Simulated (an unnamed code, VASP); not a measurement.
## Cross-check of BiTeI between VASP and the unnamed code

One calculation is typed for both programs; each brings its own data sets and cutoff. How far apart do they land?

Method: plane waves, with VASP 6.6.1 beside it; single point at PBEsol, in the unnamed code.

## 1. The structure

It takes space group P3m1 (No. 156, trigonal). Conventional cell: a = 4.396 Å, b = 4.396 Å, c = 7.223 Å, α = 90.00°, β = 90.00°, γ = 120.00°. Nearest to Bi lie 3 Te at 3.05 Å and 3 I at 3.29 Å. I has 3 Bi at 3.29 Å nearest. Nearest to Te lie 3 Bi at 3.05 Å. Farther neighbours and most contacts between anions are not listed.

Structure file:

```xyz
3
Lattice="4.3957 0.0000 0.0000 -2.1978 3.8068 0.0000 0.0000 0.0000 7.2227" Properties=species:S:1:pos:R:3 pbc="T T T"
Bi    0.0000    0.0000    6.6545
I     0.0000    2.5379    1.5246
Te    2.1978    1.2689    4.9611
```

## 2. VASP: single point, PBEsol

A single point gives forces, pressure and levels at one fixed geometry, so differences don't come from the geometry; what else differs is listed under the comparison.

Lines of VASP's logs that name or quote its potential files are left out.

Contents of INCAR:

```
SYSTEM = BiTeI
PREC = Accurate
ENCUT = 400
EDIFF = 1E-05
NELM = 100
ISMEAR = 0
SIGMA = 0.05
LREAL = .FALSE.
ALGO = Normal
GGA = PS
NBANDS = 20
LORBIT = 11
LWAVE = .FALSE.
LCHARG = .FALSE.
KPAR = 2
```

Contents of POSCAR:

```
BiTeI
1.0
    4.3956872641      0.0000000000      0.0000000000
   -2.1978436321      3.8067768378      0.0000000000
    0.0000000000      0.0000000000      7.2227183500
Bi I Te
1 1 1
Direct
    0.0000000000      0.0000000000      0.9213350900
    0.3333333333      0.6666666667      0.2110858600
    0.6666666667      0.3333333333      0.6868790400
```

Contents of KPOINTS:

```
Automatic mesh
0
Gamma
6 6 4
0 0 0
```

The projector-augmented-wave data sets are Bi_d, I and Te (PBE family, release 64).

Launch:

```bash
$ mpirun -np 2 vasp_std
```

Numbers of over 12 decimals in the logs are rounded to 6 here.

Log:

```text
[banner, memory and clock lines left out]
running    2 mpi-ranks, on    1 nodes
 distrk:  each k-point on    1 cores,    2 groups
 distr:  one band on    1 cores,    1 groups

 POSCAR found type information on POSCAR BiI Te
 POSCAR found :  3 types and       3 ions
|                                                                             |
|               ----> ADVICE to this user running VASP <----                  |
|                                                                             |
|     You enforced a specific xc type in the INCAR file but a different       |
|     [... a line on the potential file left out ...]
|     I HOPE YOU KNOW WHAT YOU ARE DOING!                                     |
|                                                                             |

 LDA part: xc-table for (Slater+PW92), standard interpolation
 POSCAR, INCAR and KPOINTS ok, starting setup
 FFT: planning ... GRIDC
 FFT: planning ... GRID_SOFT
 FFT: planning ... GRID
 WAVECAR not read
 entering main loop
       N       E                     dE             d eps       ncg     rms          rms(c)
DAV:   1     0.192977922834E+03    0.19298E+03   -0.10226E+04   968   0.110E+03
DAV:   2     0.644665144993E+01   -0.18653E+03   -0.18123E+03  1068   0.277E+02
DAV:   3    -0.102984072754E+02   -0.16745E+02   -0.16599E+02  1212   0.941E+01
DAV:   4    -0.107895923520E+02   -0.49119E+00   -0.49084E+00  1264   0.183E+01
DAV:   5    -0.107987761760E+02   -0.91838E-02   -0.91836E-02  1316   0.221E+00    0.476E+00
DAV:   6    -0.105872156050E+02    0.21156E+00   -0.73168E-01  1252   0.481E+00    0.343E+00
DAV:   7    -0.105818206376E+02    0.53950E-02   -0.13375E-01  1144   0.168E+00    0.127E+00
DAV:   8    -0.105820656057E+02   -0.24497E-03   -0.12360E-02  1084   0.749E-01    0.408E-01
DAV:   9    -0.105820868767E+02   -0.21271E-04   -0.12333E-03  1128   0.244E-01    0.136E-01
DAV:  10    -0.105821215239E+02   -0.34647E-04   -0.15689E-04  1124   0.737E-02    0.298E-02
DAV:  11    -0.105821317205E+02   -0.10197E-04   -0.20322E-05   904   0.277E-02    0.139E-02
DAV:  12    -0.105821325784E+02   -0.85792E-06   -0.29426E-06   644   0.136E-02
   1 F= -.10582133E+02 E0= -.10582133E+02  d E =-.704861E-11
```

Parts of OUTCAR (step 2):

```text
ion  position               nearest neighbor table
   1  0.000  0.000  0.921-   3 3.05   3 3.05   3 3.05   2 3.29   2 3.29   2 3.29
   2  0.333  0.667  0.211-   1 3.29   1 3.29   1 3.29
   3  0.667  0.333  0.687-   1 3.05   1 3.05   1 3.05

  LATTYP: Found a hexagonal cell.
 ALAT       =     4.3956872641
 C/A-ratio  =     1.6431374472

 Subroutine GETGRP returns: Found  6 space group operations
 (whereof  6 operations were pure point group operations)

The static configuration has the point symmetry C_3v.

 Found     24 irreducible k-points:

   k-points           NKPTS =     24   k-points in BZ     NKDIM =     24   number of bands    NBANDS=     20

   dimension x,y,z NGX =    30 NGY =   30 NGZ =   48
   dimension x,y,z NGXF=    60 NGYF=   60 NGZF=   96

   ENCUT  =  400.0 eV  29.40 Ry    5.42 a.u.   7.17  7.17 11.78*2*pi/ulx,y,z

   NELECT =      28.0000    total number of electrons

 k-points in reciprocal lattice and weights: Automatic mesh
   0.00000000  0.00000000  0.00000000       0.007
   0.16666667  0.00000000  0.00000000       0.042
   0.33333333  0.00000000  0.00000000       0.042
   0.50000000  0.00000000  0.00000000       0.021
   0.16666667  0.16666667  0.00000000       0.042
   0.33333333  0.16666667  0.00000000       0.083
   0.33333333  0.33333333  0.00000000       0.014
   0.00000000  0.00000000  0.25000000       0.014
   0.16666667  0.00000000  0.25000000       0.042
[...]
0.33333333  0.16666667  0.50000000       0.083
   0.33333333  0.33333333  0.50000000       0.014

 average (electrostatic) potential at core
       1-107.0177       2 -91.5471       3 -89.9377

 E-fermi :   3.6427

 k-point     1 :       0.0000    0.0000    0.0000
  band No.  band energies     occupation
    ...
     10       2.2920      2.00000
     11       2.2920      2.00000
     12       2.7931      2.00000
     13       2.8027      2.00000
     14       2.8027      2.00000
     15       5.0043      0.00000
     16       5.6107      0.00000
     17       5.6107      0.00000
     18       9.2533      0.00000
     19       9.7935      0.00000
    ...

 k-point     2 :       0.1667    0.0000    0.0000
  band No.  band energies     occupation
    ...
     10       1.5881      2.00000
     11       1.8056      2.00000
     12       2.7232      2.00000
     13       2.8866      2.00000
     14       3.2917      2.00000
     15       5.1674      0.00000
     16       5.8878      0.00000
     17       5.8916      0.00000
     18       9.1210      0.00000
     19       9.9424      0.00000
    ...

 k-point     3 :       0.3333    0.0000    0.0000
  band No.  band energies     occupation
    ...
     10       0.7346      2.00000
     11       1.2216      2.00000
     12       2.1656      2.00000
     13       2.7818      2.00000
     14       3.0041      2.00000
     15       5.2897      0.00000
     16       6.1958      0.00000
     17       6.8217      0.00000
     18       8.2635      0.00000
     19      10.6079      0.00000
    ...

  Total       -0.9092194     -0.9092194     -0.8966379      0.0000000     -0.0000000      0.0000000
  in kB      -12.0529789    -12.0529789    -11.8861938      0.0000000     -0.0000000      0.0000000
  external PRESSURE =     -11.9973839 kB  Pullay stress =       0.0000000 kB

  energy-cutoff  :      400.00
  volume of cell :      120.86
      direct lattice vectors                 reciprocal lattice vectors
     4.395687264  0.000000000  0.000000000     0.227495711  0.131344710  0.000000000
    -2.197843632  3.806776838  0.000000000     0.000000000  0.262689420  0.000000000
     0.000000000  0.000000000  7.222718350     0.000000000  0.000000000  0.138452028

 POSITION                                       TOTAL-FORCE (eV/Angst)
 -----------------------------------------------------------------------------------
      0.00000      0.00000      6.65454         0.000000     -0.000000      0.059468
     -0.00000      2.53785      1.52461        -0.000000      0.000000     -0.125250
      2.19784      1.26893      4.96113         0.000000      0.000000      0.065782
 -----------------------------------------------------------------------------------
    total drift:                               -0.000000     -0.000000     -0.001953

  FREE ENERGIE OF THE ION-ELECTRON SYSTEM (eV)
  ---------------------------------------------------
  free  energy   TOTEN  =       -10.5821325784 eV

  energy  without entropy=      -10.5821325784  energy(sigma->0) =      -10.58213258

 total charge
# of ion       s       p       d       tot
------------------------------------------
    1        1.607   1.080   9.947  12.634
    2        1.517   2.729   0.012   4.259
    3        1.398   1.923   0.019   3.340
--------------------------------------------------
tot          4.523   5.732   9.979  20.233

[... 3 further parts left out ...]
```

The run ends at a pressure of -1.20 GPa, with forces up to 0.13 eV/Å.

## 3. The unnamed code: single point, PBEsol

The unnamed code runs on its default PAW (the set named soft_2) files.

The same cell, functional, mesh and smearing now go to the unnamed code, which takes its cutoff from its data sets.

Contents of input.yaml:

```yaml
crystal:
  lattice:
    - [4.3956872641, 0.0, 0.0]
    - [-2.1978436321, 3.8067768378, 0.0]
    - [0.0, 0.0, 7.22271835]
  atoms:
    - { symbol: Bi, position: [0.0, 0.0, 0.92133509] }
    - { symbol: I, position: [0.3333333333, 0.6666666667, 0.21108586] }
    - { symbol: Te, position: [0.6666666667, 0.3333333333, 0.68687904] }
hamiltonian:
  xc: pbesol
  pseudopotentials: { kind: paw }
kpoints:
  mp_grid: { grid: [6, 6, 4] }
scf:
  occupations: { method: gaussian, width: 0.05 }
  n_extra_bands: 4
output:
  forces: true
  stress: true
  eigenvalues: true
```

Launch:

```bash
$ dft run input.yaml --threads 2 --pin off --max-ram 4608MiB --backend cpu --events-out ev --progress --plain --runs-dir out
```

Log:

```text
scf.n_extra_bands = 4 over 24 filled bands (N_el = 48.0): the run solves 28 bands
Engine: dft, aarch64-unknown-linux-gnu
Pseudopotentials: kind: paw
Pseudopotential: Bi, paw, valence charge 15, recommended cutoff 420 eV (normal), Bi.paw
Pseudopotential: I, paw, valence charge 17, recommended cutoff 420 eV (normal), I.paw
Pseudopotential: Te, paw, valence charge 16, recommended cutoff 420 eV (normal), Te.paw
Functional definition: PBEsol
  exchange = pbesol_x
  correlation = pbesol_c
Crystal: 3 atoms, lattice volume = 120.861 Å³
Basis set: ecut = 420 eV, 2347 PW (Γ), exchange–correlation on 60×60×100 points (8 copies of the dense FFT grid, shifted against one another)
Bands: 28, of which v1, the nominal top of the filled ones, is band 24 counted from 1 (23 counted from 0)
Symmetry: 6 space group operations
Space group: P3m1 (ITA 156), of the structure as read, at distance tolerance 4.9e-5 Å
k-points: 24 of 144 (time reversal used)
Non-local potential: Bi, projectors of the file, l = 0: 2, l = 1: 2, l = 2: 2, l = 3: 2
Non-local potential: I, projectors of the file, l = 0: 2, l = 1: 2, l = 2: 2, l = 3: 2
Non-local potential: Te, projectors of the file, l = 0: 2, l = 1: 2, l = 2: 2, l = 3: 2
PAW form: soft (Blöchl's): semilocal exchange-correlation on the pseudo side does not see the compensation charge
PAW frozen core: Bi, regenerated for the run's functional, and the local potential with it (the file was generated under x = pbe(κ = 0.804, μ = 0.219515), c = pbe(β = 0.066725))
PAW frozen core: I, regenerated for the run's functional, and the local potential with it (the file was generated under x = pbe(κ = 0.804, μ = 0.219515), c = pbe(β = 0.066725))
PAW frozen core: Te, regenerated for the run's functional, and the local potential with it (the file was generated under x = pbe(κ = 0.804, μ = 0.219515), c = pbe(β = 0.066725))
PAW one-centre angular grid: Bi, 590 points (default); XC on 64 Gauss nodes
PAW one-centre angular grid: I, 590 points (default); XC on 64 Gauss nodes
PAW one-centre angular grid: Te, 590 points (default); XC on 64 Gauss nodes
Initial density: superposition of atomic densities (neutral atoms: chi_scale 0, normalization atom), corrected by the library's trained network
Initial wavefunctions: pseudopotential atomic-orbital guess
Functional: x = pbesol(κ = 0.804, μ = 0.123457), c = pbesol(β = 0.046)
SCF iter   1: F=—  HF=-26576.814692 eV  |F-HF|=—  |Δ(HF+E_count)|=         —  Δρ=1.99e-3  dr2=1.04e-2  ethr=1.77e-3  ⟨swp⟩=7.5  Hψ=3222  notcnv=0
preconditioner: auto → Resta (q_TF=auto, 2.339 Å⁻¹)  ε∞=4.1  [insulator: Δε(μ)=1.236 eV  Ē_g=8.167 eV  σ=0.050 eV  W_gap=1.00  n_scr=22 (ndim 8)  ℏωp=14.3 eV  f_vac=0.096  D(μ)=0.00/eV (n_scr^D=0)  ε∞_Penn≈4.1]
SCF iter   2: F=—  HF=-26576.810346 eV  |F-HF|=—  |Δ(HF+E_count)|=   4.35e-3  Δρ=1.05e-3  dr2=1.32e-3  ethr=2.16e-5  ⟨swp⟩=2.0  Hψ=1375  notcnv=0
SCF iter   3: F=—  HF=-26576.810481 eV  |F-HF|=—  |Δ(HF+E_count)|=   1.35e-4  Δρ=3.58e-4  dr2=1.59e-4  ethr=2.76e-6  ⟨swp⟩=2.9  Hψ=1232  notcnv=0
SCF iter   4: F=—  HF=-26576.810573 eV  |F-HF|=—  |Δ(HF+E_count)|=   9.25e-5  Δρ=1.36e-4  dr2=3.00e-5  ethr=3.30e-7  ⟨swp⟩=2.0  Hψ=798  notcnv=0
SCF iter   5: F=—  HF=-26576.810607 eV  |F-HF|=—  |Δ(HF+E_count)|=   3.38e-5  Δρ=2.90e-5  dr2=1.99e-6  ethr=6.24e-8  ⟨swp⟩=2.0  Hψ=857  notcnv=0
SCF iter   6: F=—  HF=-26576.810609 eV  |F-HF|=—  |Δ(HF+E_count)|=   1.64e-6  Δρ=1.18e-5  dr2=2.68e-7  ethr=4.14e-9  ⟨swp⟩=2.0  Hψ=1112  notcnv=0
SCF iter   7: F=-26576.810609 eV  HF=-26576.810609 eV  |F-HF|=5.74e-8  |Δ(HF+E_count)|=   4.77e-7  Δρ=3.21e-6  dr2=2.72e-8  ethr=2.08e-10  ⟨swp⟩=7.8  Hψ=3285  notcnv=0
SCF 1 converged in 7 iterations: F = -26576.810609 eV  dr2 = 2.72e-8
  greatest PAW one-centre occupation: 0.999 electrons in one spin orbital (limit 2), on the I atom at site 1 (counted from 0), in its partial waves of l = 2
SCF converged after 7 iterations
Free energy (F): -26576.810609 eV
Harris-Foulkes:  -26576.810609 eV  (|F-HF|=5.74e-8)
Internal energy: -26576.810609 eV  (E = F + TS)
E sigma→0 (E₀):  -26576.810609 eV
Fermi energy:    6.650215 eV
--- Per-component energies (eV) ---
  E_band       = -821.319887
  E_kinetic    = 669.932413
  E_local      = -5343.688985  (includes V_loc(G=0)·N_el)
  E_nonlocal   = 166.313386
  E_hartree    = 2572.602556
  E_xc         = -400.248281
  E_vxc        = -375.750696  (∫ρ·V_xc dr)
  E_paw        = -19829.781298  (= ΣΔE_a)
  E_vpaw       = -1083.336428  (= ΣTr[D̂ρ^β])
  E_aug_tail   = -0.000620  (compensation charges beyond the density's cutoff)
  E_ewald      = -4412.816489
  E_core_change = 0.876709  (= ΣΔE_core)
  E_smearing   = -0.000000  (= −TS)
  E_closure    = -0.000000  (closes the sum)
  Σ components = -26576.810609   (vs F -26576.810609, Δ=0.00e0)
--- Forces (eV/Å), atoms counted from 1 ---
  atom   1  Bi     0.00000000    -0.00000000     0.04580519
  atom   2  I     -0.00000000    -0.00000000    -0.12903391
  atom   3  Te     0.00000000     0.00000000     0.08317451
  max |Σ_I F_I| component: 5.42e-5 eV/Å
--- Stress (GPa, compression-positive) ---
       -1.208856       0.000000       0.000000
        0.000000      -1.208856      -0.000000
        0.000000      -0.000000      -1.202313
  P = ⅓ Tr σ = -1.2067 GPa (-12.067 kbar)
--- Band table (eV; the first three rows and the last of 24) ---
  k-point 0: bands = [... 20 lower, 4.8880, 5.3792, 5.3977, 5.3977, 7.6119, 8.2076, 8.2076, 11.8525]
  k-point 1: bands = [... 20 lower, 4.8551, 5.4625, 5.4625, 5.7054, 7.4541, 8.1249, 8.1249, 12.0409]
  k-point 2: bands = [... 20 lower, 4.8275, 5.5237, 5.5237, 5.9771, 7.2787, 8.0426, 8.0426, 11.8434]
  k-point 23: bands = [... 20 lower, 2.7673, 5.0639, 5.2653, 5.6163, 8.2656, 8.7439, 9.1952, 12.7457]
```

Run time: 4.6 s. Hardware: 2 threads of Arm Neoverse V2, shared host; peak memory 0.38 GiB; 8.5 s of CPU time.

The column dr2 measures how far the density is from self-consistency, as an energy; F and HF (Harris–Foulkes) agree once it is small.

The run ends at a pressure of -1.21 GPa, with forces up to 0.13 eV/Å.

## 4. Comparison

Known differences besides the PAW data sets themselves: the data sets hold 48 valence electrons in the unnamed code (default PAW (the set named soft_2) files) and 28 in VASP; the cutoff is 420 eV in the unnamed code and 400 eV in VASP; the unnamed code makes its cores anew for this functional, VASP keeps those of its PBE data sets; VASP leaves aspherical gradient terms in its spheres out (LASPH is not set), the unnamed code keeps them. Total energies have different zeros and are not compared.

Both answers:

```
              quantity  unnamed  VASP  difference
        pressure (GPa)   -1.21  -1.20       -0.01
gap on the k mesh (eV)   1.261  1.254      +0.006
```

Forces (eV/Å; atoms numbered as in POSCAR):

```
atom       unnamed x, y, z          VASP x, y, z
 Bi1   0.000, 0.000, 0.046   0.000, 0.000, 0.059
  I2  0.000, 0.000, -0.129  0.000, 0.000, -0.125
 Te3   0.000, 0.000, 0.083   0.000, 0.000, 0.066
```

The forces differ by 7.5 meV/Å r.m.s., which is 14.6 % of the r.m.s. force of 0.05 eV/Å (both taken over all components). The unnamed code's pressure holds a Pulay correction of 0.02 GPa; VASP's holds none.

## 5. Summary of results

```
r.m.s. force difference (single point, PBEsol) : 7.5 meV/Å
```

The r.m.s. force difference is 7.5 meV/Å (single point, PBEsol), within the 12 meV/Å picked in this series as the mark of a large difference. Differences of this kind measure data sets and numerical settings, not the functional's error against experiment.

[Lines on the potential files, build, host, timing and source positions are cut from VASP's logs without a mark.]

[Logs are printed without paths, hosts, clocks, repeated set-up lines and the standing remarks that a program may print on its own settings, such as how far it seeks lower states.]

[Hosts, paths, dates, database ids (printed as entryN), source tags and the programs' standing remarks are cut or masked in the printed files.]
